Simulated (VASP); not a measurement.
# GaIr (P4/mmm) in VASP: single point with r2SCAN

Aim: the single point of GaIr with r2SCAN.

Program: VASP 6.6.1. These are calculated values, not measurements. Logs are shortened: lines on timing, memory, paths and dates and some standing lists are left out, and cuts for length are marked.

## Step 1: The cell of the first run

It takes space group P4/mmm (No. 123, tetragonal). The conventional cell has a = 2.914 Å, b = 2.914 Å, c = 3.094 Å, α = 90.00°, β = 90.00°, γ = 90.00°. Ga (site symmetry 4/mmm) has 8 Ir at 2.58 Å and 6 Ga at 2.91 to 3.09 Å within 3.4 Å. Within 3.4 Å of Ir (site symmetry 4/mmm) lie 8 Ga at 2.58 Å and 6 Ir at 2.91 to 3.09 Å.

## Step 2: Single point, r2SCAN (strain -0.030 along x and y, +0.030 along z)

Contents of POSCAR:

```
GaIr
1.0
    2.9138800000      0.0000000000      0.0000000000
    0.0000000000      2.9138800000      0.0000000000
    0.0000000000      0.0000000000      3.0941200000
Ga Ir
1 1
Direct
    0.0000000000      0.0000000000      0.0000000000
    0.5000000000      0.5000000000      0.5000000000
```

Contents of INCAR.step1:

```
SYSTEM = GaIr
PREC = Accurate ; ENCUT = 620
ISMEAR = 0 ; SIGMA = 0.15
LREAL = .FALSE. ; LASPH = .TRUE.
NELM = 120 ; NBANDS = 22
GGA = PE ; ALGO = Normal
EDIFF = 1E-5 ; LWAVE = .TRUE.
LCHARG = .FALSE. ; GGA_COMPAT = .FALSE.
```

Contents of INCAR.step2:

```
SYSTEM = GaIr
PREC = Accurate ; ENCUT = 620
EDIFF = 1E-6 ; ISMEAR = 0
SIGMA = 0.15 ; LREAL = .FALSE.
LASPH = .TRUE. ; NELM = 120
ALGO = Normal ; ISIF = 2
LWAVE = .FALSE. ; LCHARG = .FALSE.
METAGGA = R2SCAN ; LMIXTAU = .TRUE.
NBANDS = 22 ; ISTART = 1
GGA_COMPAT = .FALSE.
```

Contents of KPOINTS:

```
Automatic mesh
0
G
  16 16 16
  0 0 0
```

Potentials or basis: VASP PAW PBE potentials, release 64 (Ga_d, Ir_sv_GW).

On the command line:

```bash
$ cat potpaw_PBE.64/Ga_d/POTCAR potpaw_PBE.64/Ir_sv_GW/POTCAR > POTCAR
$ cp INCAR.step1 INCAR
$ mpirun -np 1 vasp_std > vasp.out
$ cp INCAR.step2 INCAR
$ mpirun -np 1 vasp_std > vasp.out
```

OUTCAR:

```text
SYSTEM = GaIr
   PREC = Accurate
   ENCUT = 620
   EDIFF = 1E-6
   ISMEAR = 0
   LREAL = .FALSE.
   LASPH = .TRUE.
   NELM = 120
   ISIF = 2
   METAGGA = R2SCAN
   ISTART = 1

 ion  position               nearest neighbor table
   1  0.000  0.000  0.000-   2 2.58   2 2.58   2 2.58   2 2.58   2 2.58   2 2.58   2 2.58   2 2.58

   2  0.500  0.500  0.500-   1 2.58   1 2.58   1 2.58   1 2.58   1 2.58   1 2.58   1 2.58   1 2.58

  LATTYP: Found a simple tetragonal cell.
 ALAT       =     2.9138800000
 C/A-ratio  =     1.0618556701

  Lattice vectors:

 A1 = (   2.9138800000,   0.0000000000,   0.0000000000)
 A2 = (   0.0000000000,   2.9138800000,   0.0000000000)
 A3 = (   0.0000000000,   0.0000000000,   3.0941200000)

Analysis of symmetry for initial positions (statically):
=====================================================================
 Subroutine PRICEL returns:
 Original cell was already a primitive cell.

 Routine SETGRP: Setting up the symmetry group for a
 simple tetragonal supercell.

 Subroutine GETGRP returns: Found 16 space group operations
 (whereof 16 operations were pure point group operations)
 out of a pool of 16 trial point group operations.

The static configuration has the point symmetry D_4h.

Analysis of symmetry for dynamics (positions and initial velocities):
=====================================================================
 Subroutine PRICEL returns:
 Original cell was already a primitive cell.

 Routine SETGRP: Setting up the symmetry group for a
 simple tetragonal supercell.

 Subroutine GETGRP returns: Found 16 space group operations
 (whereof 16 operations were pure point group operations)
 out of a pool of 16 trial point group operations.

The dynamic configuration has the point symmetry D_4h.

 Subroutine INISYM returns: Found 16 space group operations
 (whereof 16 operations are pure point group operations),
 and found     1 'primitive' translations

----------------------------------------------------------------------------------------

                                     Primitive cell

  volume of cell :      26.2712

  direct lattice vectors                    reciprocal lattice vectors
     2.913880000  0.000000000  0.000000000     0.343185032  0.000000000  0.000000000
     0.000000000  2.913880000  0.000000000     0.000000000  0.343185032  0.000000000
     0.000000000  0.000000000  3.094120000     0.000000000  0.000000000  0.323193671

  length of vectors
     2.913880000  2.913880000  3.094120000     0.343185032  0.343185032  0.323193671

  position of ions in fractional coordinates (direct lattice)
     0.000000000  0.000000000  0.000000000
     0.500000000  0.500000000  0.500000000

  ion indices of the primitive-cell ions
   primitive index   ion index
                 1           1
                 2           2

----------------------------------------------------------------------------------------

 KPOINTS: Automatic mesh

Automatic generation of k-mesh.
 Grid dimensions read from file:
 generate k-points for:   16   16   16

 Generating k-lattice:

  Cartesian coordinates                     Fractional coordinates (reciprocal lattice)
     0.021449064  0.000000000  0.000000000     0.062500000  0.000000000  0.000000000
     0.000000000  0.021449064  0.000000000     0.000000000  0.062500000  0.000000000
     0.000000000  0.000000000  0.020199604     0.000000000  0.000000000  0.062500000

  Length of vectors
     0.021449064  0.021449064  0.020199604

  Shift w.r.t. Gamma in fractional coordinates (k-lattice)
     0.000000000  0.000000000  0.000000000

 Subroutine IBZKPT returns following result:
 ===========================================

 Found    405 irreducible k-points:

 Following reciprocal coordinates:
            Coordinates               Weight
  0.000000  0.000000  0.000000      1.000000
  0.062500  0.000000  0.000000      4.000000
  0.125000  0.000000  0.000000      4.000000
  0.187500  0.000000  0.000000      4.000000
  0.250000  0.000000  0.000000      4.000000
  0.312500  0.000000  0.000000      4.000000
[... 16 lines left out ...]
  0.437500  0.125000  0.000000      8.000000
  0.500000  0.125000  0.000000      4.000000
 [... further k-points ...]
   k-points           NKPTS =    405   k-points in BZ     NKDIM =    405   number of bands    NBANDS=     22
   number of dos      NEDOS =    301   number of ions     NIONS =      2
   total plane-waves  NPLWV =  16128
   dimension x,y,z NGX =    24 NGY =   24 NGZ =   28
   dimension x,y,z NGXF=    48 NGYF=   48 NGZF=   56
   ions per type =               1   1
   NGX,Y,Z   is equivalent  to a cutoff of  13.69, 13.69, 15.04 a.u.
   NGXF,Y,Z  is equivalent  to a cutoff of  27.39, 27.39, 30.09 a.u.
 SYSTEM =  GaIr
   PREC   = accura    normal or accurate (medium, high low for compatibility)
   ISTART =      1    job   : 0-new  1-cont  2-samecut
   ICHARG =      0    charge: 1-file 2-atom 10-const
   ISPIN  =      1    spin polarized calculation?
   LNONCOLLINEAR =      F non collinear calculations
   LSORBIT =      F    spin-orbit coupling
   LASPH  =      T    aspherical Exc in radial PAW
   ENCUT  =  620.0 eV  45.57 Ry    6.75 a.u.   5.92  5.92  6.28*2*pi/ulx,y,z
   NELM   =    120;   NELMIN=  2; NELMDL=  0     # of ELM steps
   EDIFF  = 0.1E-05   stopping-criterion for ELM
   LREAL  =      F    real-space projection
   EDIFFG = 0.1E-04   stopping-criterion for IOM
   NSW    =      0    number of steps for IOM
   IBRION =     -1    ionic relax: 0-MD 1-quasi-New 2-CG
   NFREE  =      0    steps in history (QN), initial steepest desc. (CG)
   ISIF   =      2    stress and relaxation
   ISYM   =      2    0-nonsym 1-usesym 2-fastsym
   POTIM  = 0.5000    time-step for ionic-motion
   TEBEG  =    0.0;   TEEND  =   0.0 temperature during run
   PSTRESS=    0.0 pullay stress
   NELECT =      30.0000    total number of electrons
   NUPDOWN=      -1.0000    fix difference up-down
   EMIN   =  10.00;   EMAX   =-10.00  energy-range for DOS
   EFERMI =   0.00;   METHOD = LEGACY
   ISMEAR =     0;   SIGMA  =   0.15  broadening in eV -4-tet -1-fermi 0-gaus
   EFERMI_NEDOS =   21; number of points for ismear=-14 and -15
   IALGO  =     38    algorithm
   IMIX   =      4    mixing-type and parameters
     AMIX     =   0.40;   BMIX     =  1.00
     AMIX_MAG =   1.60;   BMIX_MAG =  1.00
  volume/ion in A,a.u.               =      13.14        88.64
  Fermi-wavevector in a.u.,A,eV,Ry     =   1.711151  3.233607 39.838388  2.928039
  Thomas-Fermi vector in A             =   2.789318
   LORBIT       =      0    0 simple, 1 ext, 2 COOP (PROOUT), +10 PAW based schemes
   METAGGA = R2SCAN    functional components
   LHFCALC =     F    Hartree Fock is set to
   AEXX    =    0.0000 exact exchange contribution
   IVDW    =     0    specifies the selected vdW correction
   LEPSILON=     F    determine dielectric tensor
   LRPA    =     F    only Hartree local field effects (RPA)
 non-spin polarized calculation
 Gauss-broadening in eV      SIGMA  =   0.15
  energy-cutoff  :      620.00
  volume of cell :       26.27
 maximum number of plane-waves:       952
 NGX is ok and might be reduce to    24
   NGX = 11   NGY = 11   NGZ = 13

 number of electron      30.0000000 magnetization

 Free energy of the ion-electron system (eV)
  ---------------------------------------------------
  ext. energy  EPLUGINS =         0.00000000
  ---------------------------------------------------
  free energy    TOTEN  =       -65.14080861 eV

  energy without entropy =      -65.13279265  energy(sigma->0) =      -65.13680063

 E-fermi :  11.7010     XC(G=0): -15.4863

 val. band max:       11.6924659138   @ k =   0.2500   0.1250   0.5000
 cond. band min:      11.7019042450   @ k =   0.5000   0.0000   0.4375
 fundamental gap:      0.0094383313
 Fermi energy:        11.7009804489

 k-point     1 :       0.0000    0.0000    0.0000
  band No.  band energies     occupation
      1     -82.8951      2.00000
      2     -39.1522      2.00000
      3     -39.1094      2.00000
      4     -39.1094      2.00000
      5      -4.5186      2.00000
      6      -4.4710      2.00000
[... 14 lines left out ...]
     21      25.5440      0.00000
     22      29.6079      0.00000

 k-point     2 :       0.0625    0.0000    0.0000
  band No.  band energies     occupation
      1     -82.8947      2.00000
      2     -39.1515      2.00000
      3     -39.1183      2.00000
      4     -39.1086      2.00000
      5      -4.5094      2.00000
      6      -4.4645      2.00000
[... 14 lines left out ...]
     21      25.8455      0.00000
     22      29.6847      0.00000

 k-point     3 :       0.1250    0.0000    0.0000
  band No.  band energies     occupation
      1     -82.8936      2.00000
      2     -39.1491      2.00000
      3     -39.1439      2.00000
      4     -39.1064      2.00000
      5      -4.4878      2.00000
      6      -4.4415      2.00000
[... 14 lines left out ...]
     21      27.1770      0.00000
     22      29.8307      0.00000

 k-point     4 :       0.1875    0.0000    0.0000
  band No.  band energies     occupation
      1     -82.8920      2.00000
      2     -39.1822      2.00000
      3     -39.1456      2.00000
      4     -39.1032      2.00000
      5      -4.4654      2.00000
      6      -4.3978      2.00000
[... 14 lines left out ...]
     21      29.1818      0.00000
     22      29.7131      0.00000

 k-point     5 :       0.2500    0.0000    0.0000
  band No.  band energies     occupation
      1     -82.8901      2.00000
      2     -39.2270      2.00000
      3     -39.1415      2.00000
      4     -39.0993      2.00000
      5      -4.4448      2.00000
      6      -4.3414      2.00000
[... 417 lines left out ...]
 k-point    22 :       0.3750    0.1250    0.0000
  band No.  band energies     occupation
      1     -82.8852      2.00000
      2     -39.3052      2.00000
      3     -39.1308      2.00000
      4     -39.1258      2.00000
      5      -4.3770      2.00000
      6      -4.2741      2.00000
[... 14 lines left out ...]
     21      26.0620      0.00000
     22      26.5007      0.00000

 k-point    23 :       0.4375    0.1250    0.0000
  band No.  band energies     occupation
      1     -82.8841      2.00000
      2     -39.3301      2.00000
      3     -39.1285      2.00000
      4     -39.1235      2.00000
      5      -4.3684      2.00000
      6      -4.2853      2.00000
[... 14 lines left out ...]
     21      24.6656      0.00000
     22      26.8778      0.00000

 k-point    24 :       0.5000    0.1250    0.0000
  band No.  band energies     occupation
      1     -82.8837      2.00000
      2     -39.3388      2.00000
      3     -39.1276      2.00000
      4     -39.1227      2.00000
      5      -4.3654      2.00000
      6      -4.2892      2.00000
[... 14 lines left out ...]
     21      23.6238      0.00000
     22      27.1425      0.00000

 [... further k-points ...]

------------------------ aborting loop because EDIFF is reached ----------------------------------------

  FORCE on cell =-STRESS in cart. coord.  units (eV):
  Direction    XX          YY          ZZ          XY          YZ          ZX
  --------------------------------------------------------------------------------------
  -------------------------------------------------------------------------------------
  Total        2.5155938      2.5155938      2.2476280      0.0000000     -0.0000000      0.0000000
  in kB      153.4159863    153.4159863    137.0738249      0.0000000     -0.0000000      0.0000000
  external PRESSURE =     147.9685991 kB  Pullay stress =       0.0000000 kB

 VOLUME and BASIS-vectors are now :
 -----------------------------------------------------------------------------
  energy-cutoff  :      620.00
  volume of cell :       26.27
      direct lattice vectors                 reciprocal lattice vectors
     2.913880000  0.000000000  0.000000000     0.343185032  0.000000000  0.000000000
     0.000000000  2.913880000  0.000000000     0.000000000  0.343185032  0.000000000
     0.000000000  0.000000000  3.094120000     0.000000000  0.000000000  0.323193671

 POSITION                                       TOTAL-FORCE (eV/Angst)
 -----------------------------------------------------------------------------------
      0.00000      0.00000      0.00000         0.000000      0.000000      0.000000
      1.45694      1.45694      1.54706         0.000000      0.000000      0.000000
 -----------------------------------------------------------------------------------
    total drift:                                0.000000      0.000000     -0.000000

  FREE ENERGIE OF THE ION-ELECTRON SYSTEM (eV)
  ---------------------------------------------------
  free  energy   TOTEN  =       -65.1408086066 eV

  energy  without entropy=      -65.1327926475  energy(sigma->0) =      -65.13680063
```

It took 9.3 min on 1 thread of Intel Xeon Platinum 8375C at 2.90GHz (Ice Lake), shared host; peak memory 0.42 GiB.

Results:

```
Free energy            : -65.1408 eV
Pressure               : 14.8 GPa
Band gap on the k mesh : zero (bands 15 and 16 overlap by 1.22 eV)
```

Levels at points of the mesh, in eV from the Fermi level:
```
           k point  band 11  band 12  band 13  band 14  band 15  band 16  band 17  band 18  band 19  band 20
(0.00, 0.00, 0.00)    -5.59    -5.49    -1.55    -1.55    -1.21     2.98     4.95     4.95    10.62    13.57
(0.50, 0.00, 0.00)    -8.41    -5.07    -4.43    -3.64    -1.47     1.03     8.78    11.10    11.71    12.26
(0.50, 0.50, 0.00)    -4.84    -3.42    -3.42    -3.11    -3.11     0.43     4.21     4.37     8.26    12.64
(0.00, 0.00, 0.50)    -9.13    -5.35    -3.57    -3.57    -1.20    -0.25     9.27    12.27    12.38    12.38
(0.50, 0.00, 0.50)    -5.35    -3.96    -3.55    -2.73    -2.46    -0.15     3.31     4.25     9.74    13.54
(0.50, 0.50, 0.50)    -7.22    -7.22    -1.17    -0.09     0.51     3.74     3.86     3.86     7.55     7.71
```

Caveat: the cell differs from its parent crystal (strain -0.030 along x and y, +0.030 along z); the cell stands under pressure; the PAW data sets were made with another functional, which shifts forces and pressure a little; spin-orbit coupling is left out, which moves the levels of the heavy elements.
